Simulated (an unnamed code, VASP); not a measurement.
# Cross-check of GaAs between VASP and the unnamed code

Wanted: the spread between two codes on one cell, functional and k mesh. The cell is taken from a series of VASP runs on this material, whose earlier steps may have relaxed, scaled or displaced it; both programs get it as it stands.

Main program and level: unnamed code; plane waves, with VASP 6.6.1 beside it; relaxation of cell and atoms at r2SCAN.

**1. The starting structure**

It takes space group F-43m (No. 216, cubic). Conventional cell: a = 5.654 Å, b = 5.654 Å, c = 5.654 Å, α = 90.00°, β = 90.00°, γ = 90.00°. Nearest to As lie 4 Ga at 2.45 Å. Nearest to Ga lie 4 As at 2.45 Å. Farther neighbours are not listed.

**2. The unnamed code: relaxation of cell and atoms, r2SCAN**

The unnamed code runs on its default PAW (the set named soft_2) files.

The relaxed volume is the usual yardstick between codes: its relative difference is about their pressure difference at one cell divided by the bulk modulus.

File input.yaml:

```yaml
crystal:
  lattice:
    - [0.0, 2.82685, 2.82685]
    - [2.82685, 0.0, 2.82685]
    - [2.82685, 2.82685, 0.0]
  atoms:
    - { symbol: As, position: [0.75, 0.75, 0.75] }
    - { symbol: Ga, position: [0.0, 0.0, 0.0] }
hamiltonian:
  xc: r2scan
  pseudopotentials: { kind: paw }
kpoints:
  mp_grid: { grid: [10, 10, 10] }
scf:
  occupations: { method: gaussian, width: 0.03 }
relax:
  f_tol: 0.01
  max_steps: 60
  cell: { stress_tol: 0.05 }
output:
  forces: true
  stress: true
```

Command:

```console
> dft run input.yaml --threads 4 --pin off --max-ram 9216MiB --backend cpu --events-out ev --progress --plain --runs-dir out
```

Numbers of over 12 decimals in the logs are rounded to 6 here.

What it wrote:

```text
Engine: dft, aarch64-unknown-linux-gnu
Pseudopotentials: kind: paw
Pseudopotential: As, paw, valence charge 15, recommended cutoff 500 eV (meta_gga), As.paw
Pseudopotential: Ga, paw, valence charge 13, recommended cutoff 500 eV (meta_gga), Ga.paw
Functional definition: r2SCAN
  parameter k0 = 0.174
  parameter k1 = 0.065
  parameter a1 = 4.9479
  exchange = r2scan_x(k0 = k0, k1 = k1, a1 = a1)
  correlation = r2scan_c
Crystal: 2 atoms, lattice volume = 45.179 Å³
Basis set: ecut = 500 eV, 1139 PW (Γ), exchange–correlation on 120×120×120 points (64 copies of the dense FFT grid, shifted against one another)
Bands: 18, of which v1, the nominal top of the filled ones, is band 14 counted from 1 (13 counted from 0)
Symmetry: 24 space group operations
Space group: F-43m (ITA 216), of the structure as read, at distance tolerance 3.6e-5 Å
k-points: 47 of 1000 (time reversal used)
Non-local potential: As, projectors of the file, l = 0: 2, l = 1: 2, l = 2: 3, l = 3: 1
Non-local potential: Ga, projectors of the file, l = 0: 2, l = 1: 2, l = 2: 3, l = 3: 1
PAW form: soft (Blöchl's): semilocal exchange-correlation on the pseudo side does not see the compensation charge
PAW frozen core: As, regenerated for the run's functional (the file was generated under x = pbe(κ = 0.804, μ = 0.219515), c = pbe(β = 0.066725))
PAW frozen core: Ga, regenerated for the run's functional (the file was generated under x = pbe(κ = 0.804, μ = 0.219515), c = pbe(β = 0.066725))
PAW one-centre angular grid: As, 590 points (default); XC on 160 Gauss nodes
PAW one-centre angular grid: Ga, 590 points (default); XC on 160 Gauss nodes
Initial density: superposition of atomic densities (neutral atoms: chi_scale 0, normalization atom), corrected by the library's trained network
Initial wavefunctions: pseudopotential atomic-orbital guess
Functional: x = r2scan, c = r2scan; τ floored in thin density (d = 2e-4 eV/Å³)
SCF iter   1: F=—  HF=-8655.747419 eV  |F-HF|=—  |Δ(HF+E_count)|=         —  Δρ=7.91e-3  dr2=1.07e-2  dr2_τ=4.41e-3  ethr=1.77e-3  ⟨swp⟩=5.9  Hψ=4090  notcnv=0
preconditioner: auto → none  [insulator: Δε(μ)=0.949 eV  Ē_g=16.339 eV  σ=0.030 eV  W_gap=1.00  n_scr=14 (ndim 8)  ℏωp=23.4 eV  f_vac=0.090  D(μ)=0.00/eV (n_scr^D=0)  ε∞_Penn≈3.1]
SCF iter   2: F=—  HF=-8655.757038 eV  |F-HF|=—  |Δ(HF+E_count)|=   9.62e-3  Δρ=1.64e-3  dr2=1.40e-3  dr2_τ=3.62e-5  ethr=3.81e-5  ⟨swp⟩=2.1  Hψ=2075  notcnv=0
SCF iter   3: F=—  HF=-8655.756632 eV  |F-HF|=—  |Δ(HF+E_count)|=   4.06e-4  Δρ=1.52e-3  dr2=3.85e-4  dr2_τ=3.24e-6  ethr=5.01e-6  ⟨swp⟩=2.0  Hψ=1456  notcnv=0
SCF iter   4: F=—  HF=-8655.756823 eV  |F-HF|=—  |Δ(HF+E_count)|=   1.91e-4  Δρ=2.81e-4  dr2=2.27e-5  dr2_τ=4.74e-7  ethr=1.37e-6  ⟨swp⟩=3.0  Hψ=1558  notcnv=0
SCF iter   5: F=—  HF=-8655.756812 eV  |F-HF|=—  |Δ(HF+E_count)|=   1.11e-5  Δρ=4.78e-5  dr2=1.29e-6  dr2_τ=1.16e-8  ethr=8.12e-8  ⟨swp⟩=2.0  Hψ=1504  notcnv=0
SCF iter   6: F=-8655.756812 eV  HF=-8655.756812 eV  |F-HF|=1.93e-8  |Δ(HF+E_count)|=   4.32e-7  Δρ=1.26e-5  dr2=7.64e-8  dr2_τ=2.14e-9  ethr=3.57e-10  ⟨swp⟩=3.0  Hψ=3500  notcnv=0
SCF 1 converged in 6 iterations: F = -8655.756812 eV  dr2 = 7.64e-8
  greatest PAW one-centre occupation: 0.999 electrons in one spin orbital (limit 2), on the As atom at site 0 (counted from 0), in its partial waves of l = 2
relax step   1: F+E_penalty+E_count = -8655.75681177 eV  Δ(F+E_penalty+E_count) = +0.000e0 eV  max|allowed force component| = 1.000e-16 eV/Å  Δτ_max = 0.0000 Å  P = +0.509 GPa  Ω = 45.179 Å³  (6 SCF iters, dr2 threshold 1.00e-7 eV, accepted)
[...]
relax step   2: F+E_penalty+E_count = -8655.75723073 eV  Δ(F+E_penalty+E_count) = -4.190e-4 eV  max|allowed force component| = 2.515e-17 eV/Å  Δτ_max = 0.0000 Å  P = +0.068 GPa  Ω = 45.450 Å³  energy of the carried Pulay correction = -6.617e-5 eV  (4 SCF iters, dr2 threshold 2.00e-7 eV, accepted)
[...]
relax step   3: F+E_penalty+E_count = -8655.75722958 eV  Δ(F+E_penalty+E_count) = +1.149e-6 eV  max|allowed force component| = 2.458e-17 eV/Å  Δτ_max = 0.0000 Å  P = +0.001 GPa  Ω = 45.492 Å³  energy of the carried Pulay correction = -7.642e-5 eV  (4 SCF iters, dr2 threshold 1.16e-8 eV, accepted)
[...]
relax step   4: F+E_penalty+E_count = -8655.75730634 eV  Δ(F+E_penalty+E_count) = -7.677e-5 eV  max|allowed force component| = 2.055e-17 eV/Å  Δτ_max = 0.0000 Å  P = +0.002 GPa  Ω = 45.492 Å³  stress off target by 2.32e-3 GPa  SCF on the basis re-selected at this cell (its energy is not comparable with the rows above)  (5 SCF iters)
basis re-selected at this cell: Δ(F+E_penalty+E_count) = -7.677e-5 eV, ΔP = +0.001 GPa vs the last step (what re-selecting the basis moved, of the pressure what is left beyond the Pulay correction that the steps carried, after the strain that the cell walked since its last selection, with what the two solves' SCF thresholds leave and, on support functions, any second-order correction that the steps lacked; it is no m [...]
SCF converged after 5 iterations
Free energy (F): -8655.757306 eV
Harris-Foulkes:  -8655.757306 eV  (|F-HF|=1.82e-12)
Internal energy: -8655.757306 eV  (E = F + TS)
E sigma→0 (E₀):  -8655.757306 eV
Fermi energy:    8.323693 eV
--- Per-component energies (eV) ---
  E_band       = -333.379278
  E_kinetic    = 218.413897
  E_local      = -3929.201324  (includes V_loc(G=0)·N_el)
  E_nonlocal   = -242.907376
  E_hartree    = 1981.127939
  E_xc         = -136.544443
  E_vxc        = -143.827371  (∫ρ·V_xc dr)
  E_paw        = -3852.001196  (= ΣΔE_a)
  E_vpaw       = -205.626823  (= ΣTr[D̂ρ^β])
  E_aug_tail   = -0.000044  (compensation charges beyond the density's cutoff)
  E_vtau       = 7.513873  (kinetic-family band-sum trace: ∫τ·v_τ [+ j·A + Jᵃ·Aᵃ] dr)
  E_ewald      = -2692.534281
  E_core_change = -2.110478  (= ΣΔE_core)
  E_smearing   = -0.000000  (= −TS)
  E_closure    = 0.000000  (closes the sum)
  Σ components = -8655.757306   (vs F -8655.757306, Δ=0.00e0)
--- Forces (eV/Å), atoms counted from 1 ---
  atom   1  As     0.00000000     0.00000000    -0.00000000
  atom   2  Ga    -0.00000000    -0.00000000     0.00000000
  max |Σ_I F_I| component: 3.75e-17 eV/Å
--- Stress (GPa, compression-positive) ---
        0.002320      -0.000000      -0.000000
       -0.000000       0.002320       0.000000
       -0.000000       0.000000       0.002320
  P = ⅓ Tr σ = 0.0023 GPa (0.023 kbar)
--- Relaxed structure (3 steps of the walk, 3 accepted, 1 SCFs on fresh bases) ---
  F+E_penalty+E_count = -8655.75730634 eV   max|allowed force component| = 2.055e-17 eV/Å   (the final SCF, on the basis selected at the relaxed cell)
  cell:  # Å, volume = 45.4917 Å³
    - [0, 2.833352, 2.833352]
    - [2.833352, 0, 2.833352]
    - [2.833352, 2.833352, 0]
  atoms:
    - { symbol: As, position: [0.75, 0.75, 0.75] }
    - { symbol: Ga, position: [0, 0, 0] }
```

Elapsed: 6.5 s, on 4 threads of Arm Neoverse V1, shared host; peak memory 0.51 GiB; 24 s of CPU time.

**3. VASP: relaxation of cell and atoms, r2SCAN**

The same cell, functional, mesh and smearing now go to VASP, with its own data sets and cutoff.

Lines of VASP's logs that name or quote its potential files are left out.

File INCAR:

```
SYSTEM = GaAs
PREC = Accurate
ENCUT = 450
EDIFF = 1E-07
NELM = 100
ISMEAR = 0
SIGMA = 0.03
LREAL = .FALSE.
ALGO = Normal
METAGGA = R2SCAN
LASPH = .TRUE.
NBANDS = 15
LORBIT = 11
LWAVE = .FALSE.
LCHARG = .FALSE.
KPAR = 4
IBRION = 2
NSW = 50
ISIF = 3
EDIFFG = -0.002
```

File POSCAR:

```
GaAs
1.0
    0.0000000000      2.8268500000      2.8268500000
    2.8268500000      0.0000000000      2.8268500000
    2.8268500000      2.8268500000      0.0000000000
As Ga
1 1
Direct
    0.7500000000      0.7500000000      0.7500000000
    0.0000000000      0.0000000000      0.0000000000
```

File KPOINTS:

```
Automatic mesh
0
Gamma
10 10 10
0 0 0
```

Potentials, in the order of the species: As and Ga_d (PBE family, release 64).

Command:

```console
> mpirun -np 4 vasp_std
```

What it wrote:

```text
[banner, memory and clock lines left out]
running    4 mpi-ranks, on    1 nodes
 distrk:  each k-point on    1 cores,    4 groups
 distr:  one band on    1 cores,    1 groups

 POSCAR found type information on POSCAR AsGa
 POSCAR found :  2 types and       2 ions
|                                                                             |
|               ----> ADVICE to this user running VASP <----                  |
|                                                                             |
|     You enforced a specific xc type in the INCAR file but a different       |
|     [... a line on the potential file left out ...]
|     I HOPE YOU KNOW WHAT YOU ARE DOING!                                     |
|                                                                             |

 LDA part: xc-table for (None), standard interpolation
 POSCAR, INCAR and KPOINTS ok, starting setup
 FFT: planning ... GRIDC
 FFT: planning ... GRID_SOFT
 FFT: planning ... GRID
 WAVECAR not read
 entering main loop
       N       E                     dE             d eps       ncg     rms          rms(c)
DAV:   1     0.594350211536E+02    0.59435E+02   -0.87209E+03  1466   0.155E+03
DAV:   2    -0.228775315989E+02   -0.82313E+02   -0.78918E+02  1557   0.305E+02
DAV:   3    -0.290428509579E+02   -0.61653E+01   -0.61425E+01  1746   0.682E+01
DAV:   4    -0.291328670287E+02   -0.90016E-01   -0.90002E-01  1574   0.913E+00
DAV:   5    -0.291342272193E+02   -0.13602E-02   -0.13602E-02  1894   0.102E+00    0.318E+00
DAV:   6    -0.270579151573E+02    0.20763E+01   -0.51553E-01  1690   0.138E+01    0.192E+00
DAV:   7    -0.270508855308E+02    0.70296E-02   -0.17146E-01  1641   0.358E+00    0.867E-01
DAV:   8    -0.270544360545E+02   -0.35505E-02   -0.81798E-03  1712   0.757E-01    0.324E-01
DAV:   9    -0.270548590932E+02   -0.42304E-03   -0.13785E-03  1685   0.427E-01    0.471E-02
DAV:  10    -0.270548693380E+02   -0.10245E-04   -0.12563E-04  1725   0.810E-02    0.229E-02
DAV:  11    -0.270548657025E+02    0.36355E-05   -0.16144E-05  1669   0.292E-02    0.225E-03
DAV:  12    -0.270548650965E+02    0.60597E-06   -0.60231E-07  1803   0.115E-02    0.897E-04
DAV:  13    -0.270548667035E+02   -0.16070E-05   -0.53902E-08  1279   0.218E-03    0.373E-04
DAV:  14    -0.270548670859E+02   -0.38239E-06   -0.17447E-08   999   0.214E-03    0.684E-05
DAV:  15    -0.270548670352E+02    0.50681E-07   -0.24547E-09   908   0.791E-04
   1 F= -.27054867E+02 E0= -.27054867E+02  d E =-.270549E+02
[...]
2 F= -.27055180E+02 E0= -.27055180E+02  d E =-.312713E-03
[...]
3 F= -.27055376E+02 E0= -.27055376E+02  d E =-.508776E-03
 curvature:  -0.32 expect dE=-0.274E-05 dE for cont linesearch -0.274E-05
 ZBRENT: interpolating
 opt :   0.6472  next Energy=   -27.055379 (dE=-0.512E-03)
 bond charge predicted
       N       E                     dE             d eps       ncg     rms          rms(c)
DAV:   1    -0.270554177651E+02   -0.42020E-04   -0.48383E-04  1774   0.418E-01    0.365E-02
DAV:   2    -0.270553844397E+02    0.33325E-04   -0.46187E-05  1753   0.152E-01    0.172E-02
DAV:   3    -0.270553744562E+02    0.99835E-05   -0.87456E-06  1774   0.630E-02    0.354E-03
DAV:   4    -0.270553740123E+02    0.44386E-06   -0.12166E-06  1727   0.170E-02    0.740E-04
DAV:   5    -0.270553742895E+02   -0.27720E-06   -0.42741E-08   810   0.275E-03    0.572E-04
DAV:   6    -0.270553747229E+02   -0.43333E-06   -0.27741E-08   754   0.239E-03    0.131E-04
DAV:   7    -0.270553746650E+02    0.57837E-07   -0.36432E-09   740   0.607E-04
   4 F= -.27055375E+02 E0= -.27055375E+02  d E =-.507630E-03
 curvature:  -0.33 expect dE=-0.810E-08 dE for cont linesearch -0.810E-08
 trial: gam= 0.00000 g(F)=  0.129E-42 g(S)=  0.246E-07 ort =-0.656E-05 (trialstep = 0.929E+00)
 search vector abs. value=  0.247E-07
 reached required accuracy - stopping structural energy minimisation
```

Parts of OUTCAR (step 3):

```text
ion  position               nearest neighbor table
   1  0.750  0.750  0.750-   2 2.45   2 2.45   2 2.45   2 2.45
   2  0.000  0.000  0.000-   1 2.45   1 2.45   1 2.45   1 2.45

  LATTYP: Found a face centered cubic cell.
 ALAT       =     5.6537000000

 Subroutine GETGRP returns: Found 24 space group operations
 (whereof 24 operations were pure point group operations)

The static configuration has the point symmetry T_d .

 Found     47 irreducible k-points:

   k-points           NKPTS =     47   k-points in BZ     NKDIM =     47   number of bands    NBANDS=     15

   dimension x,y,z NGX =    28 NGY =   28 NGZ =   28
   dimension x,y,z NGXF=    56 NGYF=   56 NGZF=   56

   ENCUT  =  450.0 eV  33.07 Ry    5.75 a.u.   6.91  6.91  6.91*2*pi/ulx,y,z

   NELECT =      18.0000    total number of electrons

 k-points in reciprocal lattice and weights: Automatic mesh
   0.00000000  0.00000000  0.00000000       0.001
   0.10000000  0.00000000  0.00000000       0.008
   0.20000000  0.00000000  0.00000000       0.008
   0.30000000  0.00000000  0.00000000       0.008
   0.40000000  0.00000000  0.00000000       0.008
   0.50000000  0.00000000  0.00000000       0.004
   0.10000000  0.10000000  0.00000000       0.006
   0.20000000  0.10000000  0.00000000       0.024
   0.30000000  0.10000000  0.00000000       0.024
[...]
-0.30000000  0.40000000  0.20000000       0.024
  -0.30000000  0.50000000  0.20000000       0.012

 average (electrostatic) potential at core
       1 -54.9810       2 -71.3151

 E-fermi :   3.7997

 k-point     1 :       0.0000    0.0000    0.0000
  band No.  band energies     occupation
    ...
      5     -11.5244      2.00000
      6      -9.5473      2.00000
      7       3.6096      2.00000
      8       3.6097      2.00000
      9       3.6097      2.00000
     10       4.5476      0.00000
     11       7.6491      0.00000
     12       7.6492      0.00000
     13       7.6492      0.00000
     14      11.8335      0.00000
    ...

 k-point     2 :       0.1000    0.0000    0.0000
  band No.  band energies     occupation
    ...
      5     -11.5245      2.00000
      6      -9.4246      2.00000
      7       2.1628      2.00000
      8       3.4486      2.00000
      9       3.4486      2.00000
     10       5.4287      0.00000
     11       7.8910      0.00000
     12       7.8911      0.00000
     13       7.9351      0.00000
     14      12.4784      0.00000
    ...

 k-point     3 :       0.2000    0.0000    0.0000
  band No.  band energies     occupation
    ...
      5     -11.5244      2.00000
      6      -9.0731      2.00000
      7       0.3073      2.00000
      8       3.0981      2.00000
      9       3.0981      2.00000
     10       5.5404      0.00000
     11       8.3678      0.00000
     12       8.3679      0.00000
     13       9.1918      0.00000
     14      13.0816      0.00000
    ...

  Total       -0.0005829     -0.0005829     -0.0005829     -0.0000000     -0.0000000     -0.0000000
  in kB       -0.0205202     -0.0205202     -0.0205202     -0.0000000     -0.0000000     -0.0000000
  external PRESSURE =      -0.0205202 kB  Pullay stress =       0.0000000 kB

  energy-cutoff  :      450.00
  volume of cell :       45.51
      direct lattice vectors                 reciprocal lattice vectors
     0.000000000  2.833714134  2.833714134    -0.176446874  0.176446874  0.176446874
     2.833714134  0.000000000  2.833714134     0.176446874 -0.176446874  0.176446874
     2.833714134  2.833714134  0.000000000     0.176446874  0.176446874 -0.176446874

 POSITION                                       TOTAL-FORCE (eV/Angst)
 -----------------------------------------------------------------------------------
      4.25057      4.25057      4.25057         0.000000      0.000000     -0.000000
      5.66743      2.83371      2.83371        -0.000000     -0.000000      0.000000
 -----------------------------------------------------------------------------------
    total drift:                                0.000013      0.000013      0.000014

  FREE ENERGIE OF THE ION-ELECTRON SYSTEM (eV)
  ---------------------------------------------------
  free  energy   TOTEN  =       -27.0553746650 eV

  energy  without entropy=      -27.0553746650  energy(sigma->0) =      -27.05537467

 reached required accuracy - stopping structural energy minimisation

 total charge
# of ion       s       p       d       tot
------------------------------------------
    1        1.204   1.634   0.032   2.870
    2        0.848   0.788   9.998  11.634
--------------------------------------------------
tot          2.052   2.422  10.029  14.504

[... 3 further parts left out ...]
```

CONTCAR:

```
GaAs
   1.00000000000000
     0.0000000000000000    2.8337141344340937    2.8337141344340941
     2.8337141344340937    0.0000000000000000    2.8337141344340941
     2.8337141344340937    2.8337141344340937    0.0000000000000000
  As              Ga
     1     1
Direct
     0.7500000000000000    0.7500000000000000    0.7500000000000000
     0.0000000000000000    1.0000000000000000    1.0000000000000000
```

The run keeps the 24 symmetry operations of its start, so it cannot find a distortion of lower symmetry.

**4. Side by side**

Known differences besides the potentials themselves: VASP keeps PBE cores, the unnamed code makes them for the functional; both relaxations stop at a tolerance, which leaves soft axes loose, and VASP keeps its plane-wave basis; the data sets hold 28 valence electrons in the unnamed code (default PAW (the set named soft_2) files) and 18 in VASP; the cutoff is 500 eV in the unnamed code and 450 eV in VASP; the unnamed code adds a Pulay correction to the stress that steers its cell, VASP none. Total energies have different zeros and are not compared.

Both answers:

| quantity | unnamed code | VASP | difference |
| --- | --- | --- | --- |
| volume (Å³) | 45.49 | 45.51 | -0.04 % |
| edge a after relaxation, in the typed setting (Å) | 4.007 | 4.008 | -0.01 % |

The walks stopped with 0.00 GPa left in the unnamed code and 0.00 GPa in VASP; each walk ends within a tolerance, so the volume difference is uncertain by about these residues over the bulk modulus, most in soft cells.

**5. Summary of results**

| Property | Result |
| --- | --- |
| difference in volume (relaxation of cell and atoms, r2SCAN) | -0.038 % |

The difference in volume is -0.038 % (relaxation of cell and atoms, r2SCAN), within the 1.2 % picked in this series as the mark of a large difference, as far as the stopping tolerances let one tell. How closely two codes agree says nothing of how well the functional describes the real material.

[Lines on the potential files, build, host, timing and source positions are cut from VASP's logs without a mark.]

[Logs are printed without paths, hosts, clocks, repeated set-up lines and the standing remarks that a program may print on its own settings, such as how far it seeks lower states.]

[Hosts, paths, dates, database ids (printed as entryN), source tags and the programs' standing remarks are cut or masked in the printed files.]
